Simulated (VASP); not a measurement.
# HgTe (F-43m) in VASP: single point with PBEsol

Aim: the single point of HgTe with PBEsol.

Program: VASP 6.6.1. These are calculated values, not measurements. Logs are shortened: lines on timing, memory, paths and dates and some standing lists are left out, and cuts for length are marked.

## (1) The crystal as given

The structure is cubic, space group F-43m (No. 216). Conventional cell: a = 6.470 Å, b = 6.470 Å, c = 6.470 Å, α = 90.00°, β = 90.00°, γ = 90.00°. Around Hg (site symmetry -43m) lie 4 Te at 2.80 Å. Te (site symmetry -43m) is surrounded by 4 Hg at 2.80 Å.

## (2) Single point, PBEsol

Input file INCAR:

```
PREC     = Accurate       # precision mode
ENCUT    = 520            # plane-wave cutoff, eV
EDIFF    = 1E-6           # SCF threshold, eV
ISMEAR   = 0              # smearing method
SIGMA    = 0.02           # smearing width, eV
LREAL    = False          # projectors in reciprocal space
LASPH    = True           # aspherical terms in the spheres
NELM     = 100            # most SCF steps
ALGO     = Normal         # electronic algorithm
ISIF     = 2              # what is computed and relaxed
LWAVE    = False          # write WAVECAR
LCHARG   = False          # write CHGCAR
GGA      = PS             # functional
NBANDS   = 16             # bands
```

Input file KPOINTS:

```
regular mesh
0
Gamma
  6 6 6
```

Input file POSCAR:

```
HgTe
1.0
    0.0000000000      3.2350000000      3.2350000000
    3.2350000000      0.0000000000      3.2350000000
    3.2350000000      3.2350000000      0.0000000000
Hg Te
1 1
Direct
    0.0000000000      0.0000000000      0.0000000000
    0.2500000000      0.2500000000      0.2500000000
```

Potentials or basis: VASP PAW PBE potentials, release 64 (Hg, Te).

Started as:

```console
$ cat potpaw_PBE.64/Hg/POTCAR potpaw_PBE.64/Te/POTCAR > POTCAR
$ mpirun -np 1 vasp_std > vasp.out
```

OUTCAR:

```text
PREC = Accurate
   ENCUT = 520
   EDIFF = 1E-6
   ISMEAR = 0
   LREAL = False
   LASPH = True
   NELM = 100
   ISIF = 2
   GGA = PS

 ion  position               nearest neighbor table
   1  0.000  0.000  0.000-   2 2.80   2 2.80   2 2.80   2 2.80
   2  0.250  0.250  0.250-   1 2.80   1 2.80   1 2.80   1 2.80

  LATTYP: Found a face centered cubic cell.
 ALAT       =     6.4700000000

  Lattice vectors:

 A1 = (   0.0000000000,   3.2350000000,   3.2350000000)
 A2 = (   3.2350000000,   0.0000000000,   3.2350000000)
 A3 = (   3.2350000000,   3.2350000000,   0.0000000000)

Analysis of symmetry for initial positions (statically):
=====================================================================
 Subroutine PRICEL returns:
 Original cell was already a primitive cell.

 Routine SETGRP: Setting up the symmetry group for a
 face centered cubic supercell.

 Subroutine GETGRP returns: Found 24 space group operations
 (whereof 24 operations were pure point group operations)
 out of a pool of 48 trial point group operations.

The static configuration has the point symmetry T_d .

Analysis of symmetry for dynamics (positions and initial velocities):
=====================================================================
 Subroutine PRICEL returns:
 Original cell was already a primitive cell.

 Routine SETGRP: Setting up the symmetry group for a
 face centered cubic supercell.

 Subroutine GETGRP returns: Found 24 space group operations
 (whereof 24 operations were pure point group operations)
 out of a pool of 48 trial point group operations.

The dynamic configuration has the point symmetry T_d .

 Subroutine INISYM returns: Found 24 space group operations
 (whereof 24 operations are pure point group operations),
 and found     1 'primitive' translations

----------------------------------------------------------------------------------------

                                     Primitive cell

  volume of cell :      67.7100

  direct lattice vectors                    reciprocal lattice vectors
     0.000000000  3.235000000  3.235000000    -0.154559505  0.154559505  0.154559505
     3.235000000  0.000000000  3.235000000     0.154559505 -0.154559505  0.154559505
     3.235000000  3.235000000  0.000000000     0.154559505  0.154559505 -0.154559505

  length of vectors
     4.574980874  4.574980874  4.574980874     0.267704916  0.267704916  0.267704916

  position of ions in fractional coordinates (direct lattice)
     0.000000000  0.000000000  0.000000000
     0.250000000  0.250000000  0.250000000

  ion indices of the primitive-cell ions
   primitive index   ion index
                 1           1
                 2           2

----------------------------------------------------------------------------------------

 KPOINTS: regular mesh

Automatic generation of k-mesh.
 Grid dimensions read from file:
 generate k-points for:    6    6    6

 Generating k-lattice:

  Cartesian coordinates                     Fractional coordinates (reciprocal lattice)
    -0.025759918  0.025759918  0.025759918     0.166666667  0.000000000  0.000000000
     0.025759918 -0.025759918  0.025759918     0.000000000  0.166666667  0.000000000
     0.025759918  0.025759918 -0.025759918     0.000000000  0.000000000  0.166666667

  Length of vectors
     0.044617486  0.044617486  0.044617486

  Shift w.r.t. Gamma in fractional coordinates (k-lattice)
     0.000000000  0.000000000  0.000000000

 Subroutine IBZKPT returns following result:
 ===========================================

 Found     16 irreducible k-points:

 Following reciprocal coordinates:
            Coordinates               Weight
  0.000000  0.000000  0.000000      1.000000
  0.166667  0.000000  0.000000      8.000000
  0.333333  0.000000  0.000000      8.000000
  0.500000  0.000000  0.000000      4.000000
  0.166667  0.166667  0.000000      6.000000
  0.333333  0.166667  0.000000     24.000000
[... 8 lines left out ...]
 -0.333333  0.333333  0.166667     24.000000
 -0.333333  0.500000  0.166667     12.000000
   k-points           NKPTS =     16   k-points in BZ     NKDIM =     16   number of bands    NBANDS=     16
   number of dos      NEDOS =    301   number of ions     NIONS =      2
   total plane-waves  NPLWV =  46656
   dimension x,y,z NGX =    36 NGY =   36 NGZ =   36
   dimension x,y,z NGXF=    72 NGYF=   72 NGZF=   72
   ions per type =               1   1
   NGX,Y,Z   is equivalent  to a cutoff of  13.08, 13.08, 13.08 a.u.
   NGXF,Y,Z  is equivalent  to a cutoff of  26.16, 26.16, 26.16 a.u.
 SYSTEM =  unknown system
   PREC   = accura    normal or accurate (medium, high low for compatibility)
   ISTART =      0    job   : 0-new  1-cont  2-samecut
   ICHARG =      2    charge: 1-file 2-atom 10-const
   ISPIN  =      1    spin polarized calculation?
   LNONCOLLINEAR =      F non collinear calculations
   LSORBIT =      F    spin-orbit coupling
   LASPH  =      T    aspherical Exc in radial PAW
   ENCUT  =  520.0 eV  38.22 Ry    6.18 a.u.   8.51  8.51  8.51*2*pi/ulx,y,z
   NELM   =    100;   NELMIN=  2; NELMDL= -5     # of ELM steps
   EDIFF  = 0.1E-05   stopping-criterion for ELM
   LREAL  =      F    real-space projection
   EDIFFG = 0.1E-04   stopping-criterion for IOM
   NSW    =      0    number of steps for IOM
   IBRION =     -1    ionic relax: 0-MD 1-quasi-New 2-CG
   NFREE  =      0    steps in history (QN), initial steepest desc. (CG)
   ISIF   =      2    stress and relaxation
   ISYM   =      2    0-nonsym 1-usesym 2-fastsym
   POTIM  = 0.5000    time-step for ionic-motion
   TEBEG  =    0.0;   TEEND  =   0.0 temperature during run
   PSTRESS=    0.0 pullay stress
   NELECT =      18.0000    total number of electrons
   NUPDOWN=      -1.0000    fix difference up-down
   EMIN   =  10.00;   EMAX   =-10.00  energy-range for DOS
   EFERMI =   0.00;   METHOD = LEGACY
   ISMEAR =     0;   SIGMA  =   0.02  broadening in eV -4-tet -1-fermi 0-gaus
   EFERMI_NEDOS =   21; number of points for ismear=-14 and -15
   IALGO  =     38    algorithm
   IMIX   =      4    mixing-type and parameters
     AMIX     =   0.40;   BMIX     =  1.00
     AMIX_MAG =   1.60;   BMIX_MAG =  1.00
  volume/ion in A,a.u.               =      33.86       228.46
  Fermi-wavevector in a.u.,A,eV,Ry     =   1.052644  1.989208 15.076054  1.108059
  Thomas-Fermi vector in A             =   2.187734
   LORBIT       =      0    0 simple, 1 ext, 2 COOP (PROOUT), +10 PAW based schemes
   GGA     = PS    functional components
   LHFCALC =     F    Hartree Fock is set to
   AEXX    =    0.0000 exact exchange contribution
   IVDW    =     0    specifies the selected vdW correction
   LEPSILON=     F    determine dielectric tensor
   LRPA    =     F    only Hartree local field effects (RPA)
 non-spin polarized calculation
 Gauss-broadening in eV      SIGMA  =   0.02
  energy-cutoff  :      520.00
  volume of cell :       67.71
 maximum number of plane-waves:      1853
 NGX is ok and might be reduce to    36
   NGX = 17   NGY = 17   NGZ = 17

 number of electron      18.0000002 magnetization

 Free energy of the ion-electron system (eV)
  ---------------------------------------------------
  ext. energy  EPLUGINS =         0.00000000
  ---------------------------------------------------
  free energy    TOTEN  =        -4.35936483 eV

  energy without entropy =       -4.35922199  energy(sigma->0) =       -4.35929341

 E-fermi :   2.9346     XC(G=0):  -8.9221

 val. band max:        2.9285215471   @ k =   0.0000   0.0000   0.0000
 cond. band min:       3.5618885613   @ k =   0.5000   0.0000   0.0000
 fundamental gap:      0.6333670142
 Fermi energy:         2.9346129247

 k-point     1 :       0.0000    0.0000    0.0000
  band No.  band energies     occupation
      1      -9.0744      2.00000
      2      -4.4058      2.00000
      3      -4.4058      2.00000
      4      -4.4058      2.00000
      5      -3.8743      2.00000
      6      -3.8743      2.00000
[... 8 lines left out ...]
     15      12.4597      0.00000
     16      12.4597      0.00000

 k-point     2 :       0.1667    0.0000    0.0000
  band No.  band energies     occupation
      1      -8.9409      2.00000
      2      -4.3697      2.00000
      3      -4.3697      2.00000
      4      -4.3520      2.00000
      5      -3.8772      2.00000
      6      -3.8772      2.00000
[... 8 lines left out ...]
     15      11.4290      0.00000
     16      11.4290      0.00000

 k-point     3 :       0.3333    0.0000    0.0000
  band No.  band energies     occupation
      1      -8.6538      2.00000
      2      -4.3070      2.00000
      3      -4.3070      2.00000
      4      -4.0668      2.00000
      5      -3.8681      2.00000
      6      -3.8681      2.00000
[... 8 lines left out ...]
     15      11.7438      0.00000
     16      11.7438      0.00000

 k-point     4 :       0.5000    0.0000    0.0000
  band No.  band energies     occupation
      1      -8.4993      2.00000
      2      -4.2827      2.00000
      3      -4.2827      2.00000
      4      -3.8534      2.00000
      5      -3.8534      2.00000
      6      -3.5746      2.00000
[... 8 lines left out ...]
     15      12.9215      0.00000
     16      12.9215      0.00000
[... 172 lines left out ...]
 k-point    14 :       0.5000    0.3333    0.1667
  band No.  band energies     occupation
      1      -8.4552      2.00000
      2      -4.2376      2.00000
      3      -4.2082      2.00000
      4      -4.0325      2.00000
      5      -3.8507      2.00000
      6      -3.7353      2.00000
[... 8 lines left out ...]
     15      13.0915      0.00000
     16      13.9136      0.00000

 k-point    15 :      -0.3333    0.3333    0.1667
  band No.  band energies     occupation
      1      -8.3505      2.00000
      2      -4.2129      2.00000
      3      -4.1758      2.00000
      4      -3.9253      2.00000
      5      -3.8856      2.00000
      6      -3.4192      2.00000
[... 8 lines left out ...]
     15      13.1777      0.00000
     16      13.9008      0.00000

 k-point    16 :      -0.3333    0.5000    0.1667
  band No.  band energies     occupation
      1      -8.2984      2.00000
      2      -4.1943      2.00000
      3      -4.1204      2.00000
      4      -3.9970      2.00000
      5      -3.8576      2.00000
      6      -3.3014      2.00000
[... 8 lines left out ...]
     15      13.7768      0.00000
     16      14.0411      0.00000

------------------------ aborting loop because EDIFF is reached ----------------------------------------

  FORCE on cell =-STRESS in cart. coord.  units (eV):
  Direction    XX          YY          ZZ          XY          YZ          ZX
  --------------------------------------------------------------------------------------
  -------------------------------------------------------------------------------------
  Total        0.4185388      0.4185388      0.4185388      0.0000000      0.0000000      0.0000000
  in kB        9.9036082      9.9036082      9.9036082      0.0000000      0.0000000      0.0000000
  external PRESSURE =       9.9036082 kB  Pullay stress =       0.0000000 kB

 VOLUME and BASIS-vectors are now :
 -----------------------------------------------------------------------------
  energy-cutoff  :      520.00
  volume of cell :       67.71
      direct lattice vectors                 reciprocal lattice vectors
     0.000000000  3.235000000  3.235000000    -0.154559505  0.154559505  0.154559505
     3.235000000  0.000000000  3.235000000     0.154559505 -0.154559505  0.154559505
     3.235000000  3.235000000  0.000000000     0.154559505  0.154559505 -0.154559505

 POSITION                                       TOTAL-FORCE (eV/Angst)
 -----------------------------------------------------------------------------------
      0.00000      0.00000      0.00000         0.000000      0.000000      0.000000
      1.61750      1.61750      1.61750        -0.000000     -0.000000     -0.000000
 -----------------------------------------------------------------------------------
    total drift:                               -0.000000     -0.000000     -0.000000

  FREE ENERGIE OF THE ION-ELECTRON SYSTEM (eV)
  ---------------------------------------------------
  free  energy   TOTEN  =        -4.3593648259 eV

  energy  without entropy=       -4.3592219904  energy(sigma->0) =       -4.35929341
```

Run time: 8.5 s. Hardware: 1 thread of Intel Xeon 6975P-C (Granite Rapids), shared host; peak memory 0.2 GiB.

Results:

| Property | Result |
| --- | --- |
| Free energy | -4.3594 eV |
| Pressure | 1.0 GPa |
| Band gap on the k mesh | none (metal or under the smearing width) |

Levels at points of the mesh, in eV from the Fermi level:
| k point | band 6 | band 7 | band 8 | band 9 | band 10 | band 11 | band 12 | band 13 |
| --- | --- | --- | --- | --- | --- | --- | --- | --- |
| (0.00, 0.00, 0.00) | -6.81 | -0.82 | -0.01 | -0.01 | -0.01 | 4.18 | 4.18 | 4.18 |
| (0.50, 0.00, 0.00) | -6.51 | -5.53 | -1.00 | -1.00 | 0.63 | 4.97 | 4.97 | 6.72 |
| (0.50, 0.50, 0.00) | -6.36 | -5.46 | -2.29 | -2.29 | 1.83 | 2.38 | 8.08 | 8.80 |

Caveat: the PAW data sets were made with another functional, which shifts forces and pressure a little.
